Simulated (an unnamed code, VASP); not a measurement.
# Cross-check of TiS2 between VASP and the unnamed code

Wanted: the spread between two codes on one cell, functional and k mesh. The cell is taken from a series of runs on this material, whose earlier steps may have relaxed, scaled, displaced or heated it; both programs get it as it stands.

Main program and level: unnamed code; plane waves, with VASP 6.6.1 beside it; PBE with D3(BJ).

**1. Starting point**

Symmetry: P-3m1, No. 164, trigonal system. Conventional cell: a = 3.295 Å, b = 3.295 Å, c = 5.287 Å, α = 90.00°, β = 90.00°, γ = 120.00°. S has 3 Ti at 2.38 Å nearest. Nearest to Ti lie 6 S at 2.38 Å. Farther neighbours and most contacts between anions are not listed.

Structure file:

```cif
data_structure
_symmetry_space_group_name_H-M 'P-3m1'
_symmetry_Int_Tables_number 164
_cell_length_a 3.2946
_cell_length_b 3.2946
_cell_length_c 5.2868
_cell_angle_alpha 90.000
_cell_angle_beta 90.000
_cell_angle_gamma 120.000
_cell_volume 49.70
loop_
_atom_site_label
_atom_site_type_symbol
_atom_site_symmetry_multiplicity
_atom_site_Wyckoff_symbol
_atom_site_fract_x
_atom_site_fract_y
_atom_site_fract_z
_atom_site_occupancy
S1 S 2 d 0.33333 0.66667 0.27204 1
Ti1 Ti 1 a 0.00000 0.00000 0.00000 1
```

**2. VASP: zone-centre phonons, PBE with D3(BJ)**

Second derivatives magnify differences that forces hide, and they need a tight electronic threshold.

Lines of VASP's logs that name or quote its potential files are left out.

INCAR reads:

```
SYSTEM = TiS2
PREC = Accurate
ENCUT = 500
EDIFF = 1E-08
NELM = 120
ISMEAR = 1
SIGMA = 0.2
LREAL = .FALSE.
ALGO = Normal
GGA = PE
IVDW = 12
NBANDS = 18
LASPH = .TRUE.
LORBIT = 11
LWAVE = .FALSE.
LCHARG = .FALSE.
ISIF = 2
IBRION = 6
NFREE = 2
POTIM = 0.015
NSW = 1
GGA_COMPAT = .FALSE.
KPAR = 2
```

POSCAR reads:

```
TiS2
1.0
    3.2946093980      0.0000000000      0.0000000000
   -1.6473046990      2.8532154343      0.0000000000
    0.0000000000      0.0000000000      5.2867543409
S Ti
2 1
Direct
    0.3333333333      0.6666666667      0.2720373067
    0.6666666667      0.3333333333      0.7279626933
    0.0000000000      0.0000000000      0.0000000000
```

KPOINTS reads:

```
Automatic mesh
0
Gamma
15 15 8
0 0 0
```

PAW data sets: S and Ti_sv (PBE family, release 64).

The run is started by

```
$ mpirun -np 2 vasp_std
```

Numbers of over 12 decimals in the logs are rounded to 6 here.

Output:

```text
[banner, memory and clock lines left out]
running    2 mpi-ranks, on    1 nodes
 distrk:  each k-point on    1 cores,    2 groups
 distr:  one band on    1 cores,    1 groups

 POSCAR found type information on POSCAR S Ti
 POSCAR found :  2 types and       3 ions
 LDA part: xc-table for (Slater+PW92), standard interpolation
 POSCAR, INCAR and KPOINTS ok, starting setup
 FFT: planning ... GRIDC
 FFT: planning ... GRID_SOFT
 FFT: planning ... GRID
 WAVECAR not read
 entering main loop
       N       E                     dE             d eps       ncg     rms          rms(c)
DAV:   1     0.209647447938E+03    0.20965E+03   -0.11687E+04  6922   0.134E+03
DAV:   2    -0.148728910336E+01   -0.21113E+03   -0.20512E+03  7242   0.356E+02
DAV:   3    -0.221884204815E+02   -0.20701E+02   -0.20107E+02  9930   0.103E+02
DAV:   4    -0.229554802925E+02   -0.76706E+00   -0.76563E+00  8916   0.189E+01
DAV:   5    -0.229822168397E+02   -0.26737E-01   -0.26728E-01 10270   0.334E+00    0.157E+01
DAV:   6    -0.207425348323E+02    0.22397E+01   -0.29427E+01  8474   0.458E+01    0.106E+01
DAV:   7    -0.199263777713E+02    0.81616E+00   -0.15196E+01  8818   0.292E+01    0.630E+00
DAV:   8    -0.197487190900E+02    0.17766E+00   -0.25742E+00  8348   0.133E+01    0.251E+00
DAV:   9    -0.197051938531E+02    0.43525E-01   -0.36965E-01  8618   0.501E+00    0.658E-01
DAV:  10    -0.197059239231E+02   -0.73007E-03   -0.15438E-02  7932   0.101E+00    0.310E-01
DAV:  11    -0.197068420259E+02   -0.91810E-03   -0.56241E-03 10312   0.543E-01    0.296E-01
DAV:  12    -0.197058776691E+02    0.96436E-03   -0.34946E-03  9634   0.428E-01    0.814E-02
DAV:  13    -0.197058742145E+02    0.34545E-05   -0.19292E-04  7956   0.110E-01    0.336E-02
DAV:  14    -0.197058678778E+02    0.63368E-05   -0.31049E-05  8848   0.355E-02    0.111E-02
DAV:  15    -0.197058676389E+02    0.23886E-06   -0.12984E-06  9700   0.804E-03    0.495E-03
DAV:  16    -0.197058674961E+02    0.14277E-06   -0.12829E-06  8862   0.683E-03    0.223E-03
DAV:  17    -0.197058675661E+02   -0.69938E-07   -0.10770E-07  8314   0.306E-03    0.126E-03
DAV:  18    -0.197058675579E+02    0.81754E-08   -0.15621E-08  4730   0.121E-03
   1 F= -.21048128E+02 E0= -.21048496E+02  d E =0.110414E-02
[... from here on, the cycles between the ionic steps are left out ...]
   2 F= -.21047583E+02 E0= -.21047950E+02  d E =0.110152E-02
   3 F= -.21047583E+02 E0= -.21047950E+02  d E =0.110151E-02
   4 F= -.21046754E+02 E0= -.21047093E+02  d E =0.101574E-02
   5 F= -.21046776E+02 E0= -.21047178E+02  d E =0.120784E-02
   6 F= -.21047649E+02 E0= -.21048018E+02  d E =0.110728E-02
   7 F= -.21047649E+02 E0= -.21048018E+02  d E =0.110732E-02
   8 F= -.21046203E+02 E0= -.21046578E+02  d E =0.112315E-02
 Finite differences progress:
  Degree of freedom:   4/  4
  Displacement:        1/  2
  Total:               7/  8
 bond charge predicted
       N       E                     dE             d eps       ncg     rms          rms(c)
DAV:   1    -0.196756432269E+02    0.28299E-01   -0.25041E+00  8862   0.370E+01    0.454E-01
DAV:   2    -0.197036923941E+02   -0.28049E-01   -0.30839E-01  6914   0.467E+00    0.213E-01
DAV:   3    -0.197039694569E+02   -0.27706E-03   -0.57470E-03  9000   0.687E-01    0.126E-01
DAV:   4    -0.197039547710E+02    0.14686E-04   -0.13126E-03  8842   0.295E-01    0.829E-02
DAV:   5    -0.197039377484E+02    0.17023E-04   -0.31031E-04  9038   0.149E-01    0.339E-02
DAV:   6    -0.197039421250E+02   -0.43766E-05   -0.20120E-05  8288   0.380E-02    0.228E-02
DAV:   7    -0.197039423904E+02   -0.26542E-06   -0.26999E-06  8542   0.140E-02    0.781E-03
DAV:   8    -0.197039424692E+02   -0.78762E-07   -0.90079E-07  8520   0.754E-03    0.176E-03
DAV:   9    -0.197039424549E+02    0.14271E-07   -0.15893E-07  8174   0.320E-03    0.194E-03
DAV:  10    -0.197039424535E+02    0.13911E-08   -0.79687E-09  4332   0.640E-04
   9 F= -.21046203E+02 E0= -.21046578E+02  d E =0.112317E-02
 Finite differences progress:
  Degree of freedom:   4/  4
  Displacement:        2/  2
  Total:               8/  8
```

Parts of OUTCAR (step 2):

```text
ion  position               nearest neighbor table
   1  0.333  0.667  0.272-   3 2.38   3 2.38   3 2.38
   2  0.667  0.333  0.728-   3 2.38   3 2.38   3 2.38
   3  0.000  0.000  0.000-   1 2.38   2 2.38   2 2.38   1 2.38   2 2.38   1 2.38

  LATTYP: Found a hexagonal cell.
 ALAT       =     3.2946093980
 C/A-ratio  =     1.6046680205

 Subroutine GETGRP returns: Found 12 space group operations
 (whereof 12 operations were pure point group operations)

The static configuration has the point symmetry D_3d.

 Found    192 irreducible k-points:

   k-points           NKPTS =    192   k-points in BZ     NKDIM =    192   number of bands    NBANDS=     18

   dimension x,y,z NGX =    24 NGY =   24 NGZ =   40
   dimension x,y,z NGXF=    48 NGYF=   48 NGZF=   80

   ENCUT  =  500.0 eV  36.75 Ry    6.06 a.u.   6.01  6.01  9.64*2*pi/ulx,y,z

   NELECT =      24.0000    total number of electrons

 k-points in reciprocal lattice and weights: Automatic mesh
   0.00000000  0.00000000  0.00000000       0.001
   0.06666667  0.00000000  0.00000000       0.003
   0.13333333  0.00000000  0.00000000       0.003
   0.20000000  0.00000000  0.00000000       0.003
   0.26666667  0.00000000  0.00000000       0.003
   0.33333333  0.00000000  0.00000000       0.003
   0.40000000  0.00000000  0.00000000       0.003
   0.46666667  0.00000000  0.00000000       0.003
   0.06666667  0.06666667  0.00000000       0.003
[...]
0.33333333  0.26666667  0.50000000       0.007
   0.33333333  0.33333333  0.50000000       0.001

 Edisp (eV)   -1.34226

 average (electrostatic) potential at core
       1 -84.1554       2 -84.2050       3 -74.2682

 E-fermi :   7.1719

 k-point     1 :       0.0000    0.0000    0.0000
  band No.  band energies     occupation
    ...
      5      -7.3129      2.00000
      6      -4.9617      2.00000
      7       0.9874      2.00000
      8       4.4005      2.00000
      9       4.4005      2.00000
     10       7.4903     -0.04689
     11       7.4903     -0.04689
     12       7.7097     -0.00096
     13       7.8177     -0.00005
     14       7.8177     -0.00005
    ...

 k-point     2 :       0.0667    0.0000    0.0000
  band No.  band energies     occupation
    ...
      7       1.0615      2.00000
      8       4.2942      2.00000
      9       4.4196      2.00000
     10       6.8932      2.06401
     11       7.1195      1.42689
     12       7.6209     -0.00671
     13       7.9157     -0.00000
     14       8.1470     -0.00000
     15       8.2259     -0.00000
     16      10.5779     -0.00000
    ...

 k-point     3 :       0.1333    0.0000    0.0000
  band No.  band energies     occupation
    ...
      7       1.2787      2.00000
      8       4.0229      2.00000
      9       4.4703      2.00000
     10       5.9163      2.00000
     11       6.6389      2.00107
     12       7.2997      0.12643
     13       7.8380     -0.00003
     14       8.4930     -0.00000
     15       8.5123     -0.00000
     16      10.6619     -0.00000
    ...

 Edisp (eV)   -1.34226

  Total       1.42635     1.42635     1.45153     0.00000    -0.00000     0.00000
  in kB      45.98435    45.98435    46.79589     0.00000    -0.00000     0.00000
  external pressure =       46.25 kB  Pullay stress =        0.00 kB

  energy-cutoff  :      500.00
  volume of cell :       49.70
      direct lattice vectors                 reciprocal lattice vectors
     3.294609398  0.000000000  0.000000000     0.303526118  0.175240886  0.000000000
    -1.647304699  2.853215434  0.000000000     0.000000000  0.350481772  0.000000000
     0.000000000  0.000000000  5.286754341     0.000000000  0.000000000  0.189151970

 POSITION                                       TOTAL-FORCE (eV/Angst)
 -----------------------------------------------------------------------------------
     -0.00000      1.90214      1.43819        -0.000000      0.000000     -0.128351
      1.64730      0.95107      3.84856        -0.000000     -0.000000     -0.128401
      0.00000      0.00000     -0.01500         0.000000      0.000000      0.256752
 -----------------------------------------------------------------------------------
    total drift:                                0.000001     -0.000000     -0.000002

  FREE ENERGIE OF THE ION-ELECTRON SYSTEM (eV)
  ---------------------------------------------------
  free  energy   TOTEN  =       -21.0462033918 eV

  energy  without entropy=      -21.0473265657  energy(sigma->0) =      -21.04657778

 Eigenvectors and eigenvalues of the dynamical matrix
 ----------------------------------------------------

   1 f  =   12.352931 THz    77.615753 2PiTHz  412.049418 cm-1    51.087594 meV
             X         Y         Z           dx          dy          dz
     -0.000000  1.902144  1.438194     0.000000   -0.000000    0.462311
      1.647305  0.951072  3.848560     0.000000   -0.000000    0.462311
      0.000000  0.000000  0.000000    -0.000000    0.000000   -0.756662

   2 f  =   10.929950 THz    68.674904 2PiTHz  364.583904 cm-1    45.202623 meV
             X         Y         Z           dx          dy          dz
     -0.000000  1.902144  1.438194     0.000000   -0.000000    0.707107
      1.647305  0.951072  3.848560     0.000000    0.000000   -0.707107
      0.000000  0.000000  0.000000    -0.000000   -0.000000    0.000000

   3 f  =    7.590516 THz    47.692620 2PiTHz  253.192368 cm-1    31.391839 meV
             X         Y         Z           dx          dy          dz
     -0.000000  1.902144  1.438194     0.000000   -0.707107   -0.000000
      1.647305  0.951072  3.848560     0.000000    0.707107    0.000000
      0.000000  0.000000  0.000000    -0.000000    0.000000    0.000000

   4 f  =    7.590516 THz    47.692620 2PiTHz  253.192368 cm-1    31.391839 meV
             X         Y         Z           dx          dy          dz
     -0.000000  1.902144  1.438194     0.707107    0.000000    0.000000
      1.647305  0.951072  3.848560    -0.707107   -0.000000   -0.000000
      0.000000  0.000000  0.000000     0.000000    0.000000    0.000000

   5 f  =    6.154971 THz    38.672822 2PiTHz  205.307724 cm-1    25.454902 meV
             X         Y         Z           dx          dy          dz
     -0.000000  1.902144  1.438194    -0.000001    0.461868   -0.000000
      1.647305  0.951072  3.848560    -0.000001    0.461868   -0.000000
      0.000000  0.000000  0.000000     0.000001   -0.757202   -0.000000

   6 f  =    6.154971 THz    38.672822 2PiTHz  205.307724 cm-1    25.454902 meV
             X         Y         Z           dx          dy          dz
     -0.000000  1.902144  1.438194     0.461868    0.000001   -0.000000
      1.647305  0.951072  3.848560     0.461868    0.000001    0.000000
      0.000000  0.000000  0.000000    -0.757202   -0.000001   -0.000000

   7 f/i=    0.000103 THz     0.000648 2PiTHz    0.003441 cm-1     0.000427 meV
             X         Y         Z           dx          dy          dz
     -0.000000  1.902144  1.438194    -0.000000   -0.000000   -0.535041
      1.647305  0.951072  3.848560    -0.000000   -0.000000   -0.535041
      0.000000  0.000000  0.000000    -0.000000   -0.000000   -0.653806

   8 f/i=    0.005038 THz     0.031653 2PiTHz    0.168042 cm-1     0.020835 meV
             X         Y         Z           dx          dy          dz
     -0.000000  1.902144  1.438194    -0.249463    0.473757   -0.000000
      1.647305  0.951072  3.848560    -0.249463    0.473757   -0.000000
      0.000000  0.000000  0.000000    -0.304328    0.577952   -0.000000

   9 f/i=    0.005038 THz     0.031653 2PiTHz    0.168042 cm-1     0.020835 meV
             X         Y         Z           dx          dy          dz
     -0.000000  1.902144  1.438194    -0.473757   -0.249463    0.000000
      1.647305  0.951072  3.848560    -0.473757   -0.249463    0.000000
      0.000000  0.000000  0.000000    -0.577952   -0.304328    0.000000

 ELASTIC MODULI CONTR FROM IONIC RELAXATION (kBar)
 Direction    XX          YY          ZZ          XY          YZ          ZX
 --------------------------------------------------------------------------------
 XX        -435.3443   -284.3271   -607.2910      0.0000    235.8978     -0.0000
 YY        -284.3271   -435.3443   -607.2910     -0.0000   -235.8978      0.0000
 ZZ        -607.2910   -607.2910  -1024.9189      0.0000      0.0000     -0.0000
 XY           0.0000     -0.0000      0.0000    -75.5086     -0.0000    235.8977
 YZ         235.8978   -235.8978      0.0000     -0.0000   -736.9729      0.0000
 ZX          -0.0000      0.0000     -0.0000    235.8977      0.0000   -736.9721
 --------------------------------------------------------------------------------

 total charge
# of ion       s       p       d       tot
------------------------------------------
    1        1.361   2.384   0.000   3.745
    2        1.361   2.384   0.000   3.745
    3        2.196   6.215   1.885  10.296
--------------------------------------------------
tot          4.918  10.983   1.885  17.786

[... 3 further parts left out ...]
```

CONTCAR:

```
TiS2
   1.00000000000000
     3.2946093980000000    0.0000000000000000    0.0000000000000000
    -1.6473046990000000    2.8532154343000000    0.0000000000000000
     0.0000000000000000    0.0000000000000000    5.2867543409000000
  S               Ti
     2     1
Direct
     0.3333333332999970    0.6666666667000030    0.2720373066999997
     0.6666666667000030    0.3333333332999970    0.7279626933000003
     0.0000000000000000    0.0000000000000000   -0.0028372795542920
```

Levels, forces or a CONTCAR printed for this step are those of its last displaced cell, not of the structure at rest.

(Part 1 of 2 ends here.)

[Lines on the potential files, build, host, timing and source positions are cut from VASP's logs without a mark.]

[Logs are printed without paths, hosts, clocks, repeated set-up lines and the standing remarks that a program may print on its own settings, such as how far it seeks lower states.]

[Hosts, paths, dates, database ids (printed as entryN), source tags and the programs' standing remarks are cut or masked in the printed files.]

[VASP runs that did not converge can be left out without a line of their own.]
